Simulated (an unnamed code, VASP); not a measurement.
# Ru (Ruthenium): VASP beside the unnamed code

Aim: how closely do two programs agree when they are given the same cell, functional and k mesh? The cell is taken from a series of runs on this material, whose earlier steps may have relaxed, scaled, displaced or heated it; both programs get it as it stands.

Calculated with the unnamed code; plane waves, with VASP 6.6.1 beside it; PBE with D3(BJ).

### Step 1. Set-up

It takes space group P6_3/mmc (No. 194, hexagonal). The conventional cell has a = 2.690 Å, b = 2.690 Å, c = 4.249 Å, α = 90.00°, β = 90.00°, γ = 120.00°. Ru has 12 Ru at 2.63 to 2.69 Å nearest.

### Step 2. VASP: relaxation of cell and atoms, PBE with D3(BJ)

The relaxed volume is the usual yardstick between codes: in a stiff, nearly cubic crystal its relative difference is about their pressure difference at one cell divided by the bulk modulus.

Lines of VASP's logs that name or quote its potential files are left out.

File INCAR:

```
SYSTEM = Ru
PREC = Accurate
ENCUT = 500
EDIFF = 1E-07
NELM = 120
ISMEAR = 1
SIGMA = 0.2
LREAL = .FALSE.
ALGO = Normal
GGA = PE
IVDW = 12
NBANDS = 20
LASPH = .TRUE.
LORBIT = 11
LWAVE = .FALSE.
LCHARG = .FALSE.
ISIF = 3
IBRION = 2
NSW = 80
EDIFFG = -0.005
GGA_COMPAT = .FALSE.
NELMIN = 4
KPAR = 2
```

File POSCAR:

```
Ru
1.0
    2.6904240000      0.0000000000      0.0000000000
   -1.3452120000      2.3299760000      0.0000000000
    0.0000000000      0.0000000000      4.2489440000
Ru
2
Direct
    0.3333332618      0.6666665236      0.2500000000
    0.6666667382      0.3333334764      0.7500000000
```

File KPOINTS:

```
Automatic mesh
0
Gamma
18 18 12
0 0 0
```

Potentials, in the order of the species: Ru_pv (PBE family, release 64).

On the command line:

```console
> mpirun -np 2 vasp_std
```

Numbers of over 12 decimals in the logs are rounded to 6 here.

Log:

```text
[banner, memory and clock lines left out]
running    2 mpi-ranks, on    1 nodes
 distrk:  each k-point on    1 cores,    2 groups
 distr:  one band on    1 cores,    1 groups

 POSCAR found type information on POSCAR Ru
 POSCAR found :  1 types and       2 ions
 LDA part: xc-table for (Slater+PW92), standard interpolation
 POSCAR, INCAR and KPOINTS ok, starting setup
 FFT: planning ... GRIDC
 FFT: planning ... GRID_SOFT
 FFT: planning ... GRID
 WAVECAR not read
 entering main loop
       N       E                     dE             d eps       ncg     rms          rms(c)
DAV:   1     0.281127602835E+03    0.28113E+03   -0.17337E+04 10368   0.152E+03
DAV:   2    -0.138633426569E+02   -0.29499E+03   -0.28676E+03 10564   0.454E+02
DAV:   3    -0.197145036926E+02   -0.58512E+01   -0.58068E+01 11828   0.714E+01
DAV:   4    -0.197601729676E+02   -0.45669E-01   -0.45636E-01 13316   0.595E+00
DAV:   5    -0.197608457820E+02   -0.67281E-03   -0.67078E-03 11668   0.613E-01    0.186E+01
DAV:   6    -0.185268881691E+02    0.12340E+01   -0.28420E+00 11808   0.170E+01    0.524E+00
DAV:   7    -0.184455914088E+02    0.81297E-01   -0.43759E-01 11896   0.520E+00    0.116E+00
DAV:   8    -0.184388770001E+02    0.67144E-02   -0.25170E-02 11536   0.115E+00    0.242E-01
DAV:   9    -0.184386705619E+02    0.20644E-03   -0.12451E-03 11924   0.382E-01    0.375E-02
DAV:  10    -0.184386722575E+02   -0.16956E-05   -0.13395E-04 11544   0.120E-01    0.319E-02
DAV:  11    -0.184386660462E+02    0.62112E-05   -0.23147E-05 11844   0.466E-02    0.108E-03
DAV:  12    -0.184386660807E+02   -0.34493E-07   -0.20259E-07  8988   0.424E-03
   1 F= -.19712170E+02 E0= -.19712300E+02  d E =-.197122E+02
 curvature:   0.00 expect dE= 0.000E+00 dE for cont linesearch  0.000E+00
 trial: gam= 0.00000 g(F)=  0.297E-40 g(S)=  0.198E-01 ort = 0.000E+00 (trialstep = 0.100E+01)
 search vector abs. value=  0.198E-01
 bond charge predicted
       N       E                     dE             d eps       ncg     rms          rms(c)
DAV:   1    -0.191061205965E+02   -0.66745E+00   -0.13762E+01 10536   0.418E+01    0.593E+00
DAV:   2    -0.184734125756E+02    0.63271E+00   -0.18702E+00 10404   0.131E+01    0.128E+00
DAV:   3    -0.184620087593E+02    0.11404E-01   -0.94762E-02 11052   0.266E+00    0.522E-01
DAV:   4    -0.184668241030E+02   -0.48153E-02   -0.35175E-03 11584   0.558E-01    0.170E-01
DAV:   5    -0.184676225546E+02   -0.79845E-03   -0.63467E-04 12188   0.187E-01    0.462E-02
DAV:   6    -0.184676192696E+02    0.32850E-05   -0.14376E-05 11292   0.344E-02    0.608E-03
DAV:   7    -0.184676199434E+02   -0.67379E-06   -0.37596E-07  9424   0.596E-03    0.163E-03
DAV:   8    -0.184676197155E+02    0.22795E-06   -0.32562E-08  6824   0.170E-03    0.674E-04
DAV:   9    -0.184676195951E+02    0.12033E-06   -0.36522E-09  6564   0.682E-04    0.381E-05
DAV:  10    -0.184676195858E+02    0.93319E-08   -0.76609E-10  6356   0.290E-04
   2 F= -.19692291E+02 E0= -.19692381E+02  d E =0.198796E-01
 trial-energy change:    0.019880  1 .order    0.019242   -0.019782    0.058266
 step:   0.2444(harm=  0.2535)  dis= 0.00000  next Energy=   -19.714579 (dE=-0.241E-02)
 bond charge predicted
       N       E                     dE             d eps       ncg     rms          rms(c)
DAV:   1    -0.188127914251E+02   -0.34517E+00   -0.76567E+00 10936   0.307E+01    0.547E+00
DAV:   2    -0.184580690572E+02    0.35472E+00   -0.10201E+00 10564   0.986E+00    0.808E-01
DAV:   3    -0.184496626143E+02    0.84064E-02   -0.54341E-02 11328   0.206E+00    0.573E-01
DAV:   4    -0.184529245660E+02   -0.32620E-02   -0.37698E-03 11376   0.444E-01    0.131E-01
DAV:   5    -0.184532178177E+02   -0.29325E-03   -0.21217E-04 12268   0.110E-01    0.322E-02
DAV:   6    -0.184531953533E+02    0.22464E-04   -0.83208E-06 11400   0.289E-02    0.216E-03
DAV:   7    -0.184531956989E+02   -0.34558E-06   -0.21419E-07  9036   0.470E-03    0.181E-03
DAV:   8    -0.184531955200E+02    0.17887E-06   -0.24591E-08  6900   0.148E-03    0.308E-04
DAV:   9    -0.184531956116E+02   -0.91638E-07   -0.27727E-09  6580   0.591E-04
   3 F= -.19714537E+02 E0= -.19714656E+02  d E =-.236649E-02
 curvature:  -0.13 expect dE=-0.242E-06 dE for cont linesearch -0.233E-06
 trial: gam= 0.00000 g(F)=  0.125E-41 g(S)=  0.191E-05 ort =-0.191E-03 (trialstep = 0.849E+00)
 search vector abs. value=  0.191E-05
 reached required accuracy - stopping structural energy minimisation
```

Hardware: 2 MPI ranks of Intel Xeon Platinum 8259CL at 2.50GHz (Skylake/Cascade Lake), shared host.

From OUTCAR (step 2):

```text
ion  position               nearest neighbor table
   1  0.333  0.667  0.250-   2 2.63   2 2.63   2 2.63   2 2.63   2 2.63   2 2.63
   2  0.667  0.333  0.750-   1 2.63   1 2.63   1 2.63   1 2.63   1 2.63   1 2.63

  LATTYP: Found a hexagonal cell.
 ALAT       =     2.6904240000
 C/A-ratio  =     1.5792841574

 Subroutine GETGRP returns: Found 24 space group operations
 (whereof 12 operations were pure point group operations)

The static configuration has the point symmetry D_3d.
 The point group associated with its full space group is D_6h.

 Found    259 irreducible k-points:

   k-points           NKPTS =    259   k-points in BZ     NKDIM =    259   number of bands    NBANDS=     20

   dimension x,y,z NGX =    20 NGY =   20 NGZ =   32
   dimension x,y,z NGXF=    40 NGYF=   40 NGZF=   64

   ENCUT  =  500.0 eV  36.75 Ry    6.06 a.u.   4.91  4.91  7.75*2*pi/ulx,y,z

   NELECT =      28.0000    total number of electrons

 k-points in reciprocal lattice and weights: Automatic mesh
   0.00000000  0.00000000  0.00000000       0.000
   0.05555556 -0.00000000  0.00000000       0.002
   0.11111111 -0.00000000  0.00000000       0.002
   0.16666667  0.00000000  0.00000000       0.002
   0.22222222 -0.00000000  0.00000000       0.002
   0.27777778 -0.00000000  0.00000000       0.002
   0.33333333 -0.00000000  0.00000000       0.002
   0.38888889  0.00000000  0.00000000       0.002
   0.44444444 -0.00000000  0.00000000       0.002
[...]
0.33333333  0.27777778  0.50000000       0.003
   0.33333333  0.33333333  0.50000000       0.001

 Edisp (eV)   -1.22467

 average (electrostatic) potential at core
       1 -67.0347       2 -67.0347

 E-fermi :  13.0299

 k-point     1 :       0.0000    0.0000    0.0000
  band No.  band energies     occupation
    ...
     11      10.5851      2.00000
     12      11.0862      2.00000
     13      11.0862      2.00000
     14      11.6023      2.00000
     15      11.6023      2.00000
     16      14.2246     -0.00000
     17      14.2246     -0.00000
     18      14.3485     -0.00000
     19      23.3921      0.00000
     20      23.4336      0.00000

 k-point     2 :       0.0556   -0.0000    0.0000
  band No.  band energies     occupation
    ...
     11      10.8002      2.00000
     12      11.0347      2.00000
     13      11.1729      2.00000
     14      11.4894      2.00000
     15      11.5295      2.00000
     16      13.1610      0.11328
     17      14.2706     -0.00000
     18      15.5673     -0.00000
     19      23.3870      0.00000
     20      23.4336      0.00000

 k-point     3 :       0.1111   -0.0000    0.0000
  band No.  band energies     occupation
    ...
     12      11.0736      2.00000
     13      11.1368      2.00000
     14      11.3355      2.00000
     15      11.4283      2.00000
     16      12.3414      2.00001
     17      14.3875     -0.00000
     18      16.9356     -0.00000
     19      23.3620      0.00000
     20      23.4336      0.00000

 Edisp (eV)   -1.26134

  Total      -0.00557    -0.00557    -0.00413     0.00000     0.00000     0.00000
  in kB      -0.33203    -0.33203    -0.24617     0.00000     0.00000     0.00000
  external pressure =       -0.30 kB  Pullay stress =        0.00 kB

  energy-cutoff  :      500.00
  volume of cell :       26.88
      direct lattice vectors                 reciprocal lattice vectors
     2.698363282  0.000000000  0.000000000     0.370595022  0.213963092 -0.000000000
    -1.349181641  2.336851624  0.000000000    -0.000000000  0.427926185  0.000000000
     0.000000000  0.000000000  4.263092463     0.000000000  0.000000000  0.234571501

 POSITION                                       TOTAL-FORCE (eV/Angst)
 -----------------------------------------------------------------------------------
      0.00000      1.55790      1.06577        -0.000000      0.000000      0.000000
      1.34918      0.77895      3.19732         0.000000      0.000000      0.000000
 -----------------------------------------------------------------------------------
    total drift:                                0.000000     -0.000110      0.000001

  FREE ENERGIE OF THE ION-ELECTRON SYSTEM (eV)
  ---------------------------------------------------
  free  energy   TOTEN  =       -19.7145369842 eV

  energy  without entropy=      -19.7148929025  energy(sigma->0) =      -19.71465562

 reached required accuracy - stopping structural energy minimisation

 total charge
# of ion       s       p       d       tot
------------------------------------------
    1        0.410   6.319   5.964  12.693
    2        0.410   6.319   5.964  12.693
--------------------------------------------------
tot          0.820  12.638  11.927  25.385

[... 3 further parts left out ...]
```

Dispersion corrections of this kind ignore metallic screening and tend to overbind metals.

### Step 3. The unnamed code: relaxation of cell and atoms, PBE with D3(BJ)

The unnamed code runs on its default PAW (the set named soft_2) files.

The same cell, functional, mesh and smearing now go to the unnamed code, which takes its cutoff from its data sets.

File input.yaml:

```yaml
crystal:
  lattice:
    - [2.690424026, 0.0, 0.0]
    - [-1.345212013, 2.3299755534, 0.0]
    - [0.0, 0.0, 4.2489440087]
  atoms:
    - { symbol: Ru, position: [0.3333333333, 0.6666666667, 0.25] }
    - { symbol: Ru, position: [0.6666666667, 0.3333333333, 0.75] }
kpoints:
  mp_grid: { grid: [18, 18, 12] }
hamiltonian:
  xc: pbe
  dispersion: d3bj
scf:
  occupations: { method: methfessel_paxton, width: 0.2 }
output:
  forces: true
  stress: true
  eigenvalues: true
relax:
  adjacent_minimum: "off"
  f_tol: 0.001
  max_steps: 60
  cell: { stress_tol: 0.01 }
```

On the command line:

```console
> dft run input.yaml --threads 4 --pin off --max-ram 16384MiB --backend cpu --events-out ev --progress --plain --runs-dir out
```

Log:

```text
Engine: dft, aarch64-unknown-linux-gnu
Pseudopotentials: kind: paw
Pseudopotential: Ru, paw, valence charge 16, recommended cutoff 420 eV (normal), Ru.paw
Functional definition: PBE
  parameter kappa = 0.804
  parameter beta = 0.066725
  exchange = pbe_x(kappa = kappa, mu = beta*pi^2/3)
  correlation = pbe_c(beta = beta)
Crystal: 2 atoms, lattice volume = 26.635 Å³
Basis set: ecut = 420 eV, 537 PW (Γ), exchange–correlation on 36×36×60 points (8 copies of the dense FFT grid, shifted against one another)
Bands: 20, of which v1, the nominal top of the filled ones, is band 16 counted from 1 (15 counted from 0)
Symmetry: 24 space group operations
Space group: P63/mmc (ITA 194), of the structure as read, at distance tolerance 3.0e-5 Å
k-points: 259 of 3888
Non-local potential: Ru, projectors of the file, l = 0: 3, l = 1: 2, l = 2: 2, l = 3: 1
PAW form: soft (Blöchl's): semilocal exchange-correlation on the pseudo side does not see the compensation charge
PAW one-centre angular grid: Ru, 590 points (default); XC on 64 Gauss nodes
Initial density: superposition of atomic densities (neutral atoms: chi_scale 0, normalization atom), corrected by the library's trained network
Initial wavefunctions: pseudopotential atomic-orbital guess
Functional: x = pbe(κ = 0.804, μ = 0.219515), c = pbe(β = 0.066725)
SCF iter   1: F=—  HF=-11758.618080 eV  |F-HF|=—  |Δ(HF+E_count)|=         —  Δρ=6.73e-3  dr2=2.36e-3  ethr=1.77e-3  ⟨swp⟩=4.9  Hψ=20232  notcnv=0
preconditioner: auto → none  [metal: Δε(μ)=0.005 eV  Ē_g=5.984 eV  σ=0.200 eV  W_gap=0.02  n_scr=8 (ndim 8)  ℏωp=28.8 eV  f_vac=0.000  D(μ)=1.57/eV (n_scr^D=22)  sad-step TF]
SCF iter   2: F=—  HF=-11758.620245 eV  |F-HF|=—  |Δ(HF+E_count)|=   2.17e-3  S|Δr|=    0.00e0  Δρ=3.95e-3  dr2=8.47e-4  ethr=7.38e-6  ⟨swp⟩=2.0  Hψ=10543  notcnv=0
SCF iter   3: F=—  HF=-11758.621302 eV  |F-HF|=—  |Δ(HF+E_count)|=   1.06e-3  S|Δr|=    0.00e0  Δρ=3.12e-4  dr2=8.13e-6  ethr=2.65e-6  ⟨swp⟩=2.2  Hψ=7068  notcnv=0
SCF iter   4: F=—  HF=-11758.621268 eV  |F-HF|=—  |Δ(HF+E_count)|=   3.33e-5  S|Δr|=    0.00e0  Δρ=1.29e-4  dr2=8.78e-7  ethr=2.54e-8  ⟨swp⟩=2.0  Hψ=9342  notcnv=0
SCF iter   5: F=-11758.621269 eV  HF=-11758.621269 eV  |F-HF|=5.73e-8  |Δ(HF+E_count)|=   8.15e-7  S|Δr|=    0.00e0  Δρ=2.95e-5  dr2=2.80e-8  ethr=3.13e-10  ⟨swp⟩=5.2  Hψ=22448  notcnv=0
SCF 1 converged in 5 iterations: F = -11758.621269 eV  dr2 = 2.80e-8
  greatest PAW one-centre occupation: 0.998 electrons in one spin orbital (limit 2), on the Ru atom at site 1 (counted from 0), in its partial waves of l = 0
relax step   1: F+E_penalty+E_count = -11758.62126918 eV  Δ(F+E_penalty+E_count) = +0.000e0 eV  max|allowed force component| = 3.701e-17 eV/Å  Δτ_max = 0.0000 Å  P = +3.175 GPa  Ω = 26.635 Å³  (5 SCF iters, dr2 threshold 1.00e-7 eV, accepted)
[...]
relax step   2: F+E_penalty+E_count = -11758.62112867 eV  Δ(F+E_penalty+E_count) = +1.405e-4 eV  max|allowed force component| = 2.776e-17 eV/Å  Δτ_max = 0.0000 Å  P = -2.994 GPa  Ω = 27.132 Å³  energy of the carried Pulay correction = -2.419e-4 eV  (4 SCF iters, dr2 threshold 2.00e-7 eV, accepted)
[...]
relax step   3: F+E_penalty+E_count = -11758.62359189 eV  Δ(F+E_penalty+E_count) = -2.463e-3 eV  max|allowed force component| = 1.388e-17 eV/Å  Δτ_max = 0.0000 Å  P = -0.054 GPa  Ω = 26.888 Å³  energy of the carried Pulay correction = -1.240e-4 eV  (4 SCF iters, dr2 threshold 2.00e-7 eV, accepted)
[...]
relax step   4: F+E_penalty+E_count = -11758.62359485 eV  Δ(F+E_penalty+E_count) = -2.965e-6 eV  max|allowed force component| = 3.701e-17 eV/Å  Δτ_max = 0.0000 Å  P = +0.001 GPa  Ω = 26.884 Å³  energy of the carried Pulay correction = -1.218e-4 eV  (2 SCF iters, dr2 threshold 9.41e-9 eV, accepted)
[...]
relax step   5: F+E_penalty+E_count = -11758.62370977 eV  Δ(F+E_penalty+E_count) = -1.149e-4 eV  max|allowed force component| = 2.776e-17 eV/Å  Δτ_max = 0.0000 Å  P = -0.006 GPa  Ω = 26.884 Å³  stress off target by 6.24e-3 GPa  SCF on the basis re-selected at this cell (its energy is not comparable with the rows above)  (5 SCF iters)
basis re-selected at this cell: Δ(F+E_penalty+E_count) = -1.149e-4 eV, ΔP = -0.007 GPa vs the last step (what re-selecting the basis moved, of the pressure what is left beyond the Pulay correction that the steps carried, after the strain that the cell walked since its last selection, with what the two solves' SCF thresholds leave and, on support functions, any second-order correction that the steps lacked; it is no measure of the basis error at this ecutwfc). The dense FFT grid was sized anew with the basis: this SCF ran on 20×20×30 points, the steps before it on 18×18×30, so part of this shift can come from that change (see relax.cell in the input reference). [rest of the remark cut]
SCF converged after 5 iterations
Stability not checked: this state was not tested for a lower state beside it, because cold or Methfessel-Paxton smearing, or corrected tetrahedra, fill the levels in a way that the test cannot read (fill_not_monotonic; see scf.lower_state_search)
Free energy (F): -11758.623710 eV
Harris-Foulkes:  -11758.623710 eV  (|F-HF|=3.64e-12)
Internal energy: -11758.624078 eV  (E = F + TS)
E sigma→0 (E₀):  -11758.623802 eV
Entropy (-TS):   0.000368 eV (0.184 meV/atom)
Fermi energy:    23.817880 eV
--- Per-component energies (eV) ---
  E_band       = -97.742266
  E_kinetic    = 1029.748649
  E_local      = -2494.846967  (includes V_loc(G=0)·N_el)
  E_nonlocal   = 685.973776
  E_hartree    = 802.005016
  E_xc         = -381.767103
  E_vxc        = -479.371308  (∫ρ·V_xc dr)
  E_paw        = -6921.431783  (= ΣΔE_a)
  E_vpaw       = -443.256028  (= ΣTr[D̂ρ^β])
  E_aug_tail   = -0.000402  (compensation charges beyond the density's cutoff)
  E_ewald      = -4477.043672
  E_disp       = -1.261591  (pairwise vdW)
  E_smearing   = 0.000368  (= −TS)
  E_closure    = -0.000000  (closes the sum)
  Σ components = -11758.623710   (vs F -11758.623710, Δ=0.00e0)
--- Forces (eV/Å), atoms counted from 1 ---
  atom   1  Ru     0.00000000     0.00000000    -0.00000000
  atom   2  Ru     0.00000000    -0.00000000     0.00000000
  max |Σ_I F_I| component: 1.39e-17 eV/Å
--- Stress (GPa, compression-positive) ---
       -0.006235       0.000000       0.000000
        0.000000      -0.006235      -0.000000
        0.000000      -0.000000      -0.005529
  P = ⅓ Tr σ = -0.0060 GPa (-0.060 kbar)
--- Band table (eV; the first three rows and the last of 259) ---
  k-point 0: bands = [... 12 lower, 21.3708, 21.8714, 21.8714, 22.3882, 22.3882, 25.0147, 25.0147, 25.1346]
  k-point 1: bands = [... 12 lower, 21.3306, 21.8232, 21.8232, 22.5030, 22.5030, 24.8647, 25.0209, 25.0209]
  k-point 2: bands = [... 12 lower, 21.2192, 21.6924, 21.6924, 22.7916, 22.7916, 24.1705, 25.0238, 25.0238]
  k-point 258: bands = [... 12 lower, 21.0652, 21.0652, 22.6090, 22.6090, 25.0573, 25.0573, 32.3414, 32.3414]
--- Relaxed structure (4 steps of the walk, 4 accepted, 1 SCFs on fresh bases) ---
  F+E_penalty+E_count = -11758.62370977 eV   max|allowed force component| = 2.776e-17 eV/Å   (the final SCF, on the basis selected at the relaxed cell)
  cell:  # Å, volume = 26.8835 Å³
    - [2.698455, 0.0, 0.0]
    - [-1.349228, 2.336931, 0.0]
    - [0.0, 0.0, 4.263099]
  atoms:
    - { symbol: Ru, position: [0.333333, 0.666667, 0.250000] }
    - { symbol: Ru, position: [0.666667, 0.333333, 0.75] }
```

Wall time 8.1 s (4 threads of Arm Neoverse V1, shared host); peak memory 0.42 GiB.

Reading the cycles: dr2 is the Hartree energy of the density residual (eV), the measure of convergence; HF is the Harris–Foulkes estimate of the energy, which meets the free energy F at convergence.

### Step 4. Side by side

Known differences besides the potentials themselves: the data sets hold 32 valence electrons in the unnamed code (on its default PAW (the set named soft_2) files) and 28 in VASP; the cutoff is 420 eV in the unnamed code and 500 eV in VASP; the unnamed code adds a Pulay correction to the stress that steers its cell, VASP none. Total energies have different zeros and are not compared.

Compared:

```csv
quantity,unnamed code,VASP,difference
volume (Å³),26.88,26.88,+0.01 %
"edge a after relaxation, in the typed setting (Å)",2.699,2.698,+0.00 %
"edge c after relaxation, in the typed setting (Å)",4.263,4.263,+0.00 %
```

### Step 5. Results

```yaml
difference_in_volume_relaxation_of_cell_and_atoms_pbe_with_d3_bj: 0.0070 %
```

What this shows: The difference in volume is 0.0070 % (relaxation of cell and atoms, PBE with D3(BJ)), within the 1.2 % picked in this series as the mark of a large difference, as far as the stopping tolerances let one tell. The data sets hold unlike numbers of valence electrons (32 in the unnamed code and 28 in VASP), so part of the differences may come from the potentials. 2 further pairs of this series are not shown here. Such differences can come from data sets, numerical settings and the points named under the comparisons, not from the functional's error against experiment.

[Lines on the potential files, build, host, timing and source positions are cut from VASP's logs without a mark.]

[Logs are printed without paths, hosts, clocks, repeated set-up lines and the standing remarks that a program may print on its own settings, such as how far it seeks lower states.]

[Hosts, paths, dates, database ids (printed as entryN), source tags and the programs' standing remarks are cut or masked in the printed files.]

[VASP runs that did not converge can be left out without a line of their own.]
